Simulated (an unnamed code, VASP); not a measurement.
# NbInO4 (P2/c) in two plane-wave programs, part 2 of 2

One calculation is typed for both programs; each brings its own data sets. How far apart do they land? The cell is taken from a series of runs on this material, whose earlier steps may have relaxed, scaled, displaced or heated it; both programs get it as it stands.

VASP 6.6.1 and the unnamed code.

So far: Starting point; VASP: single point, PBE0 form with 10 % exact exchange.

## 3. The unnamed code: single point, PBE0 form with 10 % exact exchange

Level of this step: the unnamed code beside VASP: Kohn-Sham DFT, plane waves, PBE0 form with 10 % exact exchange (unnamed code).

The unnamed code runs on its PAW soft_1 files.

The same cell, functional and mesh now go to the unnamed code.

File input.yaml:

```yaml
crystal:
  lattice:
    - [-4.93319531, 5.79628441, 5.14844005]
    - [4.76602246, -5.79628441, 5.13678082]
    - [4.93319531, 5.79628441, -5.14844005]
  atoms:
    - { symbol: Nb, position: [0.2854527753345, 0.375, 0.9104527753345] }
    - { symbol: Nb, position: [0.2854527753345, 0.875, 0.4104527753345] }
    - { symbol: Nb, position: [0.7854527753345, 0.375, 0.4104527753345] }
    - { symbol: Nb, position: [0.7854527753345, 0.875, 0.9104527753345] }
    - { symbol: Nb, position: [0.2145472246655, 0.125, 0.08954722466554] }
    - { symbol: Nb, position: [0.2145472246655, 0.625, 0.5895472246655] }
    - { symbol: Nb, position: [0.7145472246655, 0.125, 0.5895472246655] }
    - { symbol: Nb, position: [0.7145472246655, 0.625, 0.08954722466554] }
    - { symbol: In, position: [0.03392563971855, 0.125, 0.4089256397185] }
    - { symbol: In, position: [0.03392563971855, 0.625, 0.9089256397185] }
    - { symbol: In, position: [0.5339256397185, 0.125, 0.9089256397185] }
    - { symbol: In, position: [0.5339256397185, 0.625, 0.4089256397185] }
    - { symbol: In, position: [0.4660743602815, 0.375, 0.5910743602815] }
    - { symbol: In, position: [0.4660743602815, 0.875, 0.09107436028145] }
    - { symbol: In, position: [0.9660743602815, 0.375, 0.09107436028145] }
    - { symbol: In, position: [0.9660743602815, 0.875, 0.5910743602815] }
    - { symbol: O, position: [0.3915807543103, 0.3309986610238, 0.3189507377169] }
    - { symbol: O, position: [0.3915807543103, 0.8309986610238, 0.8189507377169] }
    - { symbol: O, position: [0.8915807543103, 0.3309986610238, 0.8189507377169] }
    - { symbol: O, position: [0.8915807543103, 0.8309986610238, 0.3189507377169] }
    - { symbol: O, position: [0.2379520766931, 0.4190013389762, 0.5605820932865] }
    - { symbol: O, position: [0.2379520766931, 0.9190013389762, 0.06058209328646] }
    - { symbol: O, position: [0.7379520766931, 0.4190013389762, 0.06058209328646] }
    - { symbol: O, position: [0.7379520766931, 0.9190013389762, 0.5605820932865] }
    - { symbol: O, position: [0.1084192456897, 0.1690013389762, 0.6810492622831] }
    - { symbol: O, position: [0.1084192456897, 0.6690013389762, 0.1810492622831] }
    - { symbol: O, position: [0.6084192456897, 0.1690013389762, 0.1810492622831] }
    - { symbol: O, position: [0.6084192456897, 0.6690013389762, 0.6810492622831] }
    - { symbol: O, position: [0.2620479233069, 0.08099866102382, 0.4394179067135] }
    - { symbol: O, position: [0.2620479233069, 0.5809986610238, 0.9394179067135] }
    - { symbol: O, position: [0.7620479233069, 0.08099866102382, 0.9394179067135] }
    - { symbol: O, position: [0.7620479233069, 0.5809986610238, 0.4394179067135] }
    - { symbol: O, position: [0.1682414547676, 0.3263946671834, 0.05497068055589] }
    - { symbol: O, position: [0.1682414547676, 0.8263946671834, 0.5549706805559] }
    - { symbol: O, position: [0.6682414547676, 0.3263946671834, 0.5549706805559] }
    - { symbol: O, position: [0.6682414547676, 0.8263946671834, 0.05497068055589] }
    - { symbol: O, position: [0.4785760133725, 0.4236053328166, 0.8418467875842] }
    - { symbol: O, position: [0.4785760133725, 0.9236053328166, 0.3418467875842] }
    - { symbol: O, position: [0.9785760133725, 0.4236053328166, 0.3418467875842] }
    - { symbol: O, position: [0.9785760133725, 0.9236053328166, 0.8418467875842] }
    - { symbol: O, position: [0.3317585452324, 0.1736053328166, 0.9450293194441] }
    - { symbol: O, position: [0.3317585452324, 0.6736053328166, 0.4450293194441] }
    - { symbol: O, position: [0.8317585452324, 0.1736053328166, 0.4450293194441] }
    - { symbol: O, position: [0.8317585452324, 0.6736053328166, 0.9450293194441] }
    - { symbol: O, position: [0.02142398662747, 0.07639466718336, 0.1581532124158] }
    - { symbol: O, position: [0.02142398662747, 0.5763946671834, 0.6581532124158] }
    - { symbol: O, position: [0.5214239866275, 0.07639466718336, 0.6581532124158] }
    - { symbol: O, position: [0.5214239866275, 0.5763946671834, 0.1581532124158] }
basis:
  ecutwfc: 420.0
  ecutrho_ratio: 4
  xc_grid: 2
  fft_grid_basis: typed
  precision: f64
kpoints:
  mp_grid: { grid: [1, 1, 1] }
hamiltonian:
  xc: { preset: pbe0, exx: 0.1 }
  pseudopotentials:
    kind: paw
    paw:
      folder: soft_1
      O: "soft_1/O.paw"
      Nb: "soft_1/Nb.paw"
      In: "soft_1/In.paw"
scf:
  max_iter: 100
  occupations: { method: fixed }
output:
  forces: true
checkpoint:
  write: "../host.hyb2.run"
  compress: false
  write_wavefunctions: true
  write_every: 100000
```

Launch:

```console
dft run input.yaml --threads 8 --pin off --max-ram 17899MiB --backend cpu --events-out ev --progress --plain --runs-dir out
```

Numbers of over 12 decimals in the logs are rounded to 6 here.

Log:

```text
Engine: dft, aarch64-unknown-linux-gnu
Pseudopotentials: kind: paw
Pseudopotential: Nb, paw, valence charge 13, recommended cutoff 420 eV (normal), soft_1/Nb.paw
Pseudopotential: In, paw, valence charge 13, recommended cutoff 420 eV (normal), soft_1/In.paw
Pseudopotential: O, paw, valence charge 6, recommended cutoff 420 eV (normal), soft_1/O.paw
Functional definition: unnamed
  parameter a_1 = 0.1
  exchange = (1 - a_1)*pbe_x + a_1*exact_x
  correlation = pbe_c
davidson cushion auto → on  (no smearing: the cushion is to keep the highest requested band from converging to the state above it; pin scf.eigensolver.cushion to override)
Crystal: 48 atoms, lattice volume = 578.218 Å³
Basis set: ecut = 420 eV, 11333 PW (Γ), exchange–correlation on 128×128×128 points (8 copies of the dense FFT grid, shifted against one another)
Bands: 248, of which v1, the nominal top of the filled ones, is band 200 counted from 1 (199 counted from 0)
Symmetry: 16 space group operations
Space group: P2/c (ITA 13), of the structure as read, at distance tolerance 8.3e-5 Å
k-points: 1
Non-local potential: Nb, projectors of the file, l = 0: 3, l = 1: 2, l = 2: 2, l = 3: 1
Non-local potential: In, projectors of the file, l = 0: 2, l = 1: 2, l = 2: 2, l = 3: 1
Non-local potential: O, projectors of the file, l = 0: 2, l = 1: 2, l = 2: 1
PAW form: soft (Blöchl's): semilocal exchange-correlation on the pseudo side does not see the compensation charge
PAW frozen core: Nb, regenerated for the run's functional, and the local potential with it (the file was generated under x = pbe(κ = 0.804, μ = 0.219515), c = pbe(β = 0.066725))
PAW frozen core: In, regenerated for the run's functional, and the local potential with it (the file was generated under x = pbe(κ = 0.804, μ = 0.219515), c = pbe(β = 0.066725))
PAW frozen core: O, regenerated for the run's functional, and the local potential with it (the file was generated under x = pbe(κ = 0.804, μ = 0.219515), c = pbe(β = 0.066725))
PAW one-centre angular grid: Nb, 590 points (default); XC on 64 Gauss nodes
PAW one-centre angular grid: In, 590 points (default); XC on 64 Gauss nodes
PAW one-centre angular grid: O, 110 points (default); XC on 64 Gauss nodes
Initial density: superposition of atomic densities (chi_scale 0.1, normalization cell, long waves kept (reshape's long-wave potential 0.01 eV rms))
Initial wavefunctions: pseudopotential atomic-orbital guess
Functional: x = pbe(κ = 0.804, μ = 0.219515), c = pbe(β = 0.066725), warm-up for x = 0.9 pbe(κ = 0.804, μ = 0.219515) + 0.1 exact, c = pbe(β = 0.066725)
SCF iter   1: F=—  HF=-99396.564765 eV  |F-HF|=—  |Δ(HF+E_count)|=         —  Δρ=9.27e-2  dr2=4.84e1  ethr=1.00e-1  ⟨swp⟩=4.0  Hψ=762  notcnv=0
preconditioner: auto → none  [insulator: Δε(μ)=4.658 eV  Ē_g=16.924 eV  n_scr=162 (ndim 8)  ℏωp=30.3 eV  f_vac=0.000]
SCF iter   2: F=—  HF=-99395.973651 eV  |F-HF|=—  |Δ(HF+E_count)|=   5.91e-1  Δρ=9.11e-2  dr2=5.09e1  ethr=1.21e-2  ⟨swp⟩=4.0  Hψ=692  notcnv=0
iter 3 solved again at ethr=1.17e-3 eV; its pass at ethr=1.21e-2 eV (dr2=4.69e0 eV) is discarded
SCF iter   3: F=—  HF=-99388.025739 eV  |F-HF|=—  |Δ(HF+E_count)|=    7.95e0  Δρ=2.93e-2  dr2=4.78e0  ethr=1.17e-3  ⟨swp⟩=3.0  Hψ=1135  notcnv=0
SCF iter   4: F=—  HF=-99387.702893 eV  |F-HF|=—  |Δ(HF+E_count)|=   3.23e-1  Δρ=1.55e-2  dr2=1.35e0  ethr=1.17e-3  ⟨swp⟩=3.0  Hψ=577  notcnv=0
SCF iter   5: F=—  HF=-99387.529735 eV  |F-HF|=—  |Δ(HF+E_count)|=   1.73e-1  Δρ=4.08e-3  dr2=5.70e-2  ethr=3.37e-4  ⟨swp⟩=3.0  Hψ=571  notcnv=0
SCF iter   6: F=—  HF=-99387.539375 eV  |F-HF|=—  |Δ(HF+E_count)|=   9.64e-3  Δρ=1.48e-3  dr2=5.23e-3  ethr=1.42e-5  ⟨swp⟩=4.0  Hψ=688  notcnv=0
SCF iter   7: F=-99387.541085 eV  HF=-99387.540790 eV  |F-HF|=2.95e-4  |Δ(HF+E_count)|=   1.42e-3  Δρ=4.62e-4  dr2=4.13e-4  ethr=1.31e-6  ⟨swp⟩=3.0  Hψ=585  notcnv=0
SCF 1 stopped early in 7 iterations: F = -99387.541085 eV  dr2 = 4.13e-4
  greatest PAW one-centre occupation: 0.999 electrons in one spin orbital (limit 2), on the Nb atom at site 7 (counted from 0), in its partial waves of l = 0
Initial density: handed on by an earlier stage of this run
Initial wavefunctions: those handed on with the density
Functional: x = 0.9 pbe(κ = 0.804, μ = 0.219515) + 0.1 exact, c = pbe(β = 0.066725)
Exchange kernel: α = 0.1000, full range, Wigner–Seitz truncation, v(0) = 2405.9176 eV·Å³, q-mesh 1×1×1, nearest image of the exchange supercell L = 9.09 Å, pair-density grid 40×40×40, without the augmentation charges, whose exchange is taken in its separable form (sized by the pseudopotential files, 54×50×54 at the most)
Frozen-core exchange: fock
SCF iter   1: F=—  HF=-99402.056245 eV  |F-HF|=—  |Δ(HF+E_count)|=         —  Δρ=7.97e-3  dr2=6.63e-1  ethr=1.03e-6  ⟨swp⟩=9.0  Hψ=1243  notcnv=0
preconditioner: auto → none  [insulator: Δε(μ)=4.855 eV  Ē_g=14.605 eV  n_scr=162 (ndim 8)  ℏωp=28.3 eV  f_vac=0.028]
SCF iter   2: F=—  HF=-99401.911654 eV  |F-HF|=—  |Δ(HF+E_count)|=   1.45e-1  Δρ=1.52e-3  dr2=1.98e-2  ethr=1.03e-6  ⟨swp⟩=6.0  Hψ=1042  notcnv=0
SCF iter   3: F=—  HF=-99401.928551 eV  |F-HF|=—  |Δ(HF+E_count)|=   1.69e-2  Δρ=3.95e-4  dr2=1.02e-3  ethr=1.03e-6  ⟨swp⟩=4.0  Hψ=825  notcnv=0
SCF iter   4: F=—  HF=-99401.928342 eV  |F-HF|=—  |Δ(HF+E_count)|=   2.08e-4  Δρ=1.06e-4  dr2=1.24e-4  ethr=1.93e-7  ⟨swp⟩=4.0  Hψ=635  notcnv=0
SCF iter   5: F=—  HF=-99401.928618 eV  |F-HF|=—  |Δ(HF+E_count)|=   2.76e-4  Δρ=1.38e-4  dr2=1.62e-4  ethr=2.35e-8  ⟨swp⟩=4.0  Hψ=661  notcnv=0
SCF iter   6: F=—  HF=-99401.928585 eV  |F-HF|=—  |Δ(HF+E_count)|=   3.27e-5  Δρ=2.70e-5  dr2=1.10e-5  ethr=2.35e-8  ⟨swp⟩=3.0  Hψ=593  notcnv=0
SCF iter   7: F=-99401.928583 eV  HF=-99401.928583 eV  |F-HF|=4.13e-7  |Δ(HF+E_count)|=   1.72e-6  Δρ=7.69e-6  dr2=2.03e-6  ethr=2.36e-9  ⟨swp⟩=4.0  Hψ=609  notcnv=0
SCF 2 stopped early in 7 iterations: F = -99401.928583 eV  dr2 = 2.03e-6
  Residual-converged pass: ⟨swp⟩=4.0  Hψ=708  notcnv=0  max |occ|·‖R‖ = 6.7e-6 eV (tolerance 6.7e-6 eV)  dr2=1.99e-6  dr2_onsite=2.22e-8  max |Δocc| = 0.0e0
hybrid outer 1: dexx = +2.241e-2 eV, tail = 9.46e-6 eV
Exchange kernel: α = 0.1000, full range, Wigner–Seitz truncation, v(0) = 2405.9176 eV·Å³, q-mesh 1×1×1, nearest image of the exchange supercell L = 9.09 Å, pair-density grid 40×40×40, without the augmentation charges, whose exchange is taken in its separable form (sized by the pseudopotential files, 54×50×54 at the most)
Frozen-core exchange: fock
SCF iter   1: F=—  HF=-99401.928306 eV  |F-HF|=—  |Δ(HF+E_count)|=         —  Δρ=1.17e-5  dr2=5.89e-7  ethr=1.18e-8  ⟨swp⟩=3.0  Hψ=578  notcnv=0
preconditioner: auto → none  [insulator: Δε(μ)=4.697 eV  Ē_g=14.480 eV  n_scr=162 (ndim 8)  ℏωp=28.3 eV  f_vac=0.029]
SCF iter   2: F=—  HF=-99401.928306 eV  |F-HF|=—  |Δ(HF+E_count)|=   3.94e-8  Δρ=4.07e-6  dr2=4.64e-8  ethr=1.25e-10  ⟨swp⟩=4.0  Hψ=788  notcnv=0
SCF iter   3: F=-99401.928306 eV  HF=-99401.928306 eV  |F-HF|=4.39e-9  |Δ(HF+E_count)|=   8.49e-8  Δρ=1.65e-6  dr2=9.64e-9  ethr=9.07e-12  ⟨swp⟩=5.0  Hψ=701  notcnv=0
SCF 3 converged in 3 iterations: F = -99401.928306 eV  dr2 = 9.64e-9
  Residual-converged pass: ⟨swp⟩=3.0  Hψ=503  notcnv=0  max |occ|·‖R‖ = 2.1e-6 eV (tolerance 2.2e-6 eV)  dr2=9.66e-9  dr2_onsite=1.08e-9  max |Δocc| = 0.0e0
hybrid outer 2: dexx = +8.122e-8 eV, tail = 2.17e-8 eV, Δε = 4.59e-4 eV (about 2.42e-5 eV left of the loop's levels), ΔF = 1.09e-3 eV/Å (tail 2.09e-4)
hybrid SCF converged: 2 outer / 10 inner (+7 warm-up), last move |dexx| = 8.12e-8 eV, tail = 2.17e-8 eV
Stability not checked: this state was not tested for a lower state beside it, because the functional holds exact exchange (a hybrid, or Hartree-Fock), whose exchange loop this test does not read (fock_operator; see scf.lower_state_search)
Free energy (F): -99401.928306 eV
Frozen-core exchange: fock
Harris-Foulkes:  -99401.928306 eV  (|F-HF|=4.39e-9)
Internal energy: -99401.928306 eV  (E = F + TS)
E sigma→0 (E₀):  -99401.928306 eV
Fermi energy:    8.156543 eV
--- Per-component energies (eV) ---
  E_band       = -1623.975370
  E_kinetic    = 10169.287919
  E_local      = -25060.288708  (includes V_loc(G=0)·N_el)
  E_nonlocal   = 5004.445818
  E_hartree    = 9232.726177
  E_xc         = -4314.618205
  E_vxc        = -4754.111556  (∫ρ·V_xc dr)
  E_exx        = -535.262691  (= α·E_x^exact, valence–valence)
  E_paw        = -63485.004594  (= ΣΔE_a)
  E_vpaw       = -4378.263669  (= ΣTr[D̂ρ^β])
  E_aug_tail   = 0.025372  (compensation charges beyond the density's cutoff)
  E_ewald      = -30413.294528
  E_core_change = 0.055135  (= ΣΔE_core)
  E_smearing   = -0.000000  (= −TS)
  E_closure    = -0.000000  (closes the sum)
  Σ components = -99401.928306   (vs F -99401.928306, Δ=-1.46e-11)
--- Forces (eV/Å), atoms counted from 1 ---
  atom   1  Nb     0.00000000     0.07024090    -0.00000000
  atom   2  Nb     0.00000000     0.07024090    -0.00000000
  atom   3  Nb     0.00000000     0.07024090    -0.00000000
  atom   4  Nb     0.00000000     0.07024090    -0.00000000
  atom   5  Nb    -0.00000000    -0.07024090     0.00000000
  atom   6  Nb    -0.00000000    -0.07024090     0.00000000
  atom   7  Nb    -0.00000000    -0.07024090     0.00000000
  atom   8  Nb    -0.00000000    -0.07024090     0.00000000
  atom   9  In    -0.00000000    -0.06292627    -0.00000000
  atom  10  In    -0.00000000    -0.06292627    -0.00000000
  atom  11  In     0.00000000    -0.06292627    -0.00000000
  atom  12  In     0.00000000    -0.06292627    -0.00000000
  atom  13  In     0.00000000     0.06292627     0.00000000
  atom  14  In     0.00000000     0.06292627     0.00000000
  atom  15  In     0.00000000     0.06292627     0.00000000
  atom  16  In     0.00000000     0.06292627     0.00000000
  atom  17  O      0.09736530     0.18541278     0.06904403
  atom  18  O      0.09736530     0.18541278     0.06904403
  atom  19  O      0.09736530     0.18541278     0.06904403
  atom  20  O      0.09736530     0.18541278     0.06904403
  atom  21  O     -0.09736530     0.18541278    -0.06904403
  atom  22  O     -0.09736530     0.18541278    -0.06904403
  atom  23  O     -0.09736530     0.18541278    -0.06904403
  atom  24  O     -0.09736530     0.18541278    -0.06904403
[...]
atom  41  O     -0.11942537    -0.02802389     0.06402091
  atom  42  O     -0.11942537    -0.02802389     0.06402091
  atom  43  O     -0.11942537    -0.02802389     0.06402091
  atom  44  O     -0.11942537    -0.02802389     0.06402091
  atom  45  O      0.11942537    -0.02802389    -0.06402091
  atom  46  O      0.11942537    -0.02802389    -0.06402091
  atom  47  O      0.11942537    -0.02802389    -0.06402091
  atom  48  O      0.11942537    -0.02802389    -0.06402091
  max |Σ_I F_I| component: 2.57e-16 eV/Å
--- Band table (eV) ---
  k-point 0: bands = [... 196 lower, 8.1218, 8.1342, 8.1355, 8.1565, 12.8537, 12.8848, 12.8848, 13.1938, ... 21 higher]
  guard bands above this table: 23 of the run's 248 bands. The solve was not asked for them (output.publish_guard_bands: true or output.eigenvalues: true publishes all)
```

Wall time 27 s (8 threads of Arm Neoverse V1, shared host); peak memory 1.4 GiB.

## 4. Differences

Known differences besides the potentials themselves: exact exchange at q = 0 is treated differently, which shows on coarse meshes; VASP keeps PBE cores, the unnamed code makes them for the functional; fixed occupations in the unnamed code, narrow Gaussian smearing in VASP; the cutoff is 420 eV in the unnamed code and 520 eV in VASP (PREC = Accurate, projectors in real space); VASP takes a coarser grid for exact exchange (PRECFOCK = Fast). Total energies have different zeros and are not compared.

Both answers:

| quantity | unnamed code | VASP | difference |
| --- | --- | --- | --- |
| gap on the k mesh (eV) | 4.697 | 4.714 | -0.017 |

Forces on 10 of the 48 atoms, those with the largest forces and the largest differences (eV/Å; atoms numbered as in POSCAR):

| atom | unnamed code x, y, z | VASP x, y, z |
| --- | --- | --- |
| O20 | 0.097, 0.185, 0.069 | 0.068, 0.174, 0.046 |
| O21 | -0.097, 0.185, -0.069 | -0.068, 0.174, -0.046 |
| O23 | -0.097, 0.185, -0.069 | -0.068, 0.174, -0.046 |
| O25 | -0.097, -0.185, -0.069 | -0.068, -0.174, -0.046 |
| O26 | -0.097, -0.185, -0.069 | -0.068, -0.174, -0.046 |
| O27 | -0.097, -0.185, -0.069 | -0.068, -0.174, -0.046 |
| O28 | -0.097, -0.185, -0.069 | -0.068, -0.174, -0.046 |
| O33 | 0.119, 0.028, -0.064 | 0.086, 0.053, -0.046 |
| O34 | 0.119, 0.028, -0.064 | 0.086, 0.053, -0.046 |
| O35 | 0.119, 0.028, -0.064 | 0.086, 0.053, -0.046 |

The forces differ by 21 meV/Å r.m.s., which is 26.7 % of the r.m.s. force of 0.078 eV/Å (both taken over all components). A gap on the mesh is an upper bound, since the band edges may lie between its points.

## 5. Results

| Property | Result |
| --- | --- |
| r.m.s. force difference (single point, PBE0 form with 10 % exact exchange) | 21 meV/Å |

The r.m.s. force difference is 21 meV/Å (single point, PBE0 form with 10 % exact exchange), beyond the 12 meV/Å picked in this series as the mark of a large difference. What causes the difference of the single point, PBE0 form with 10 % exact exchange pair stays open here. Such differences can come from data sets, numerical settings and the points named under the comparisons, not from the functional's error against experiment.

[Lines on the potential files, build, host, timing and source positions are cut from VASP's logs without a mark.]

[Logs are printed without paths, hosts, clocks, repeated set-up lines and the standing remarks that a program may print on its own settings, such as how far it seeks lower states.]

[Hosts, paths, dates, database ids (printed as entryN), source tags and the programs' standing remarks are cut or masked in the printed files.]

[VASP runs that did not converge can be left out without a line of their own.]
